**Q:** Something is odd in these numbers. Three d-levels of silver come out more than 1 eV too close to the Fermi level, yet the distances between them are nearly right. How does a calculation manage both?

**A:** By making almost the same error three times. The measured energies come from "Natural linewidth analysis of d-band photoemission from Ag(110)" (2000, arXiv:cond-mat/0010057). They are peak positions in normal emission at room temperature, taken with 15.3 eV photons and assigned to the bulk point X. The computed ones are band energies from VASP, using PBE with spin–orbit coupling in a cell relaxed with PBEsol. Both are counted from the Fermi level, negative below it.

| quantity | unit | measured | PBE+SOC at the PBEsol cell: value, miss |
| --- | --- | --- | --- |
| d-band 3 at X (X7+) | eV | −4.31 | −3.05, +1.26 |
| d-band 4 at X (X6+) | eV | −4.07 | −2.86, +1.21 |
| Top d-band 5 at X (X7+) | eV | −3.76 | −2.53, +1.23 |
| CPU time of the runs behind the values | min |  | 2.3 (Xeon 8259CL) |

The outer two levels lie 0.55 eV apart in experiment and 0.52 eV apart in the calculation. The three misses agree with each other to 0.05 eV.

**Q:** Before you blame theory, could my kind of measurement be wrong by that much?

**A:** Hardly. The paper gives no error for the peak energies, but the energy resolution was about 27 meV in most cases. The least certain position is that of the top peak, whose upper flank a Lorentzian does not fit. The authors' fuller line shape analysis puts the band edge at −3.70 eV instead of −3.76 eV, which lowers the miss by only 0.06 eV. They also cite a d-like quantum-well state at −3.75 eV in silver layers on iron. It is a different state, in a thin film and labelled by the centre of the surface zone rather than by a bulk point, but it has nearly the same energy. Where comparison was possible, they found excellent agreement with earlier band-structure work on silver.

**Q:** And if the peaks belong to another point of the zone?

**A:** The calculation does offer a tempting alternative: its highest d-level at Γ lies at roughly −3.7 eV, right beside your top peak. But the next levels down at Γ are at roughly −4.7 and −5.0 eV, while the other two peaks are at −4.07 and −4.31 eV, so the pattern does not fit. The paper identified X by the photon energy at which each of the three bands comes closest to the Fermi level, and I see no reason to doubt that.

**Q:** Why choose this level of theory, then, and how do I run it?

**A:** PBE is a reasonable first step for the order and spacing of bands in a simple metal. Spin–orbit coupling is needed because the peaks are labelled by levels that it splits. Absolute depths of d-bands are a harder demand, for which one would normally go on to a many-body method such as GW, at far greater cost. With one atom in the cell, the present step takes only 2.3 minutes of CPU time, not counting the relaxation before it. This is the run:

Input:

```
=== INCAR ===
PREC = Accurate ; ENCUT = 520
EDIFF = 1E-6 ; ISMEAR = 1
SIGMA = 0.1 ; LREAL = False
LASPH = True ; NELM = 80
ALGO = Normal ; ISIF = 2
LWAVE = False ; LCHARG = False
LNONCOLLINEAR = True ; MAGMOM = 0 0 0
LORBIT = 11 ; LSORBIT = True
GGA_COMPAT = False ; LMAXMIX = 4
GGA = PE ; KPAR = 4
=== KPOINTS ===
Automatic mesh
0
Gamma
  16 16 16
=== KPOINTS_OPT ===
explicit points
202
Reciprocal
 0.0000000000  0.0000000000  0.0000000000 1
 0.0555555556  0.0000000000  0.0555555556 1
 0.1111111111  0.0000000000  0.1111111111 1
 0.1666666667  0.0000000000  0.1666666667 1
 0.2222222222  0.0000000000  0.2222222222 1
 0.2777777778  0.0000000000  0.2777777778 1
[...]
=== POSCAR ===
Ag
1.0
    0.0000000000      2.0257627213      2.0257627213
    2.0257627213      0.0000000000      2.0257627213
    2.0257627213      2.0257627213      0.0000000000
  Ag
     1
Direct
     0.0000000000000000    0.0000000000000000    0.0000000000000000
=== PAW datasets ===
Ag (PBE set)
```

Command:

```
mpirun -np 4 vasp_ncl > vasp.out
```

Printed output ([...] marks what is left out):

```
--- OSZICAR ---
N       E                     dE             d eps       ncg     rms          rms(c)
[...]
DAV:  11    -0.271930908615E+01   -0.22144E-05   -0.14723E-06  5328   0.149E-02    0.876E-04
DAV:  12    -0.271930902582E+01    0.60337E-07   -0.15834E-08  2772   0.157E-03
   1 F= -.27193090E+01 E0= -.27190768E+01  d E =-.696615E-03  mag=    -0.0000     0.0000    -0.0000
--- OUTCAR ---
The static configuration has the point symmetry O_h .
 Subroutine INISYM returns: Found 48 space group operations
 Found    145 irreducible k-points:
[...]
 Fermi energy:         8.7474743528
[...]
 magnetization (x)
# of ion       s       p       d       tot
    1       -0.000   0.000  -0.000  -0.000
[...]
[levels in eV at the symmetry points, from vasprun.xml: bands up to no. 11 | those above; the bands overlap]
  Γ     3.7076   4.0973   4.0973   5.0234   5.0234   5.0234  |   5.0234  24.8624  24.8624  28.3288
  K     4.6100   5.1919   5.1919   5.7652   5.7652  13.1263  |  13.1263  14.1500  14.1500  16.1014
  L     4.0466   5.7021   5.7021   5.9221   5.9221   8.3069  |   8.3069  12.5355  12.5355  24.0955
  U     4.6100   5.1919   5.1919   5.7652   5.7652  13.1263  |  13.1263  14.1500  14.1500  16.1014
  W     3.6793   5.0073   5.0073   6.0316   6.0316  14.6599  |  14.6599  15.0062  15.0062  15.9616
  X     5.7011   5.8892   5.8892   6.2168   6.2168  10.3513  |  10.3513  15.7289  15.7289  19.3517
```

The run used 35 s of wall time (2.3 min of CPU time) on 4 MPI ranks of Intel Xeon Platinum 8259CL at 2.50GHz (Skylake/Cascade Lake), shared host; peak memory 0.27 GiB.

The 16×16×16 mesh gives the self-consistent density and the Fermi energy, and the list under `KPOINTS_OPT` gives the bands at chosen points. The last steps before the total energy show that the density had converged. To get the top level, take 6.2168 eV from the line for X and subtract the Fermi energy, 8.7475 eV; the result is −2.53 eV. Each level at X appears twice because of spin; the first number in that line is the second member of its pair.

**Q:** So what produces the 1.2 eV?

**A:** Start with what the run leaves out or approximates. It has static nuclei, but the paper saw these peaks move by at most 20 meV between 20 and 310 K, downwards on warming. Comparing with cold silver would therefore improve matters by 0.02 eV at best.

The cell is a second suspect. PBEsol gives a lattice constant of 4.052 Å, against 4.085 Å in a database entry whose conditions are not stated, so the crystal is about 0.8 % too short along each axis. The authors explain the small thermal shift by two opposing effects: expansion raises the bands, while weaker overlap narrows them. The same competition should limit the effect of our short cell to some hundredths of an eV, perhaps a tenth. I would not commit myself to its sign; a run with PBE and spin–orbit coupling at 4.085 Å would settle it.

The Fermi level is a third, since an error there would shift all three rows together. Two PBE runs without spin–orbit coupling in the same cell give a measure of it: the one for the density of states, on a 24×24×24 mesh with the tetrahedron method, puts the Fermi level 0.09 eV higher than the one for the bands, on 16×16×16 with smearing. Taking the higher value would reduce the misses by about a tenth of an eV, far from what is needed.

**Q:** Which leaves the functional.

**A:** It leaves PBE band energies used as electron-removal energies. PBE lets a localised d-electron repel itself in part, which pushes its level up, and the band energy lacks the full response of the metal to the hole. Both belong to the same approximation, and this run cannot separate them. The sign is the one expected from the self-repulsion, the near-uniform shift is what one expects for states of similar 4d character, and from memory PBE usually leaves silver's d-bands roughly 1 eV too shallow. Finished runs without spin–orbit coupling in the same cell show that the functional does matter: r2SCAN puts the upper d-levels at X about 0.3 eV deeper than PBE, and LDA about 0.1 eV shallower. That covers only about a quarter of the miss, so I take this as the main cause largely on theoretical grounds; a GW calculation with spin–orbit coupling would test it.

**Q:** The authors used a calculated band structure too. Did it fail as badly?

**A:** Not at the top peak. They took it from earlier work and lowered it by only 70 meV to improve the agreement there. A different calculation can evidently land much closer, but that alone does not tell us whether it does so for the right reason.

**Q:** May I then shift the whole computed d-band down by 1.2 eV?

**A:** For these three levels, yes, as an empirical correction. For the whole band it is unproven. The paper finds the unresolved lowest pair at X at −7.43 eV, and the same run has computed those levels too, but the excerpt printed above does not reach down to them. Reading them from the full output would show whether the band width is right as well.

**Q:** If I repeat this, which setting must I not get wrong?

**A:** `LSORBIT = True`. Without it, symmetry makes the upper two levels at X coincide, and you would have two computed energies for three peaks. With it they separate by 0.33 eV, against 0.31 eV between the fitted peaks.

1 further measured value of the paper is not compared: no like quantity was computed, the conditions lie outside the computed range, the units could not be converted, or the value follows from others.
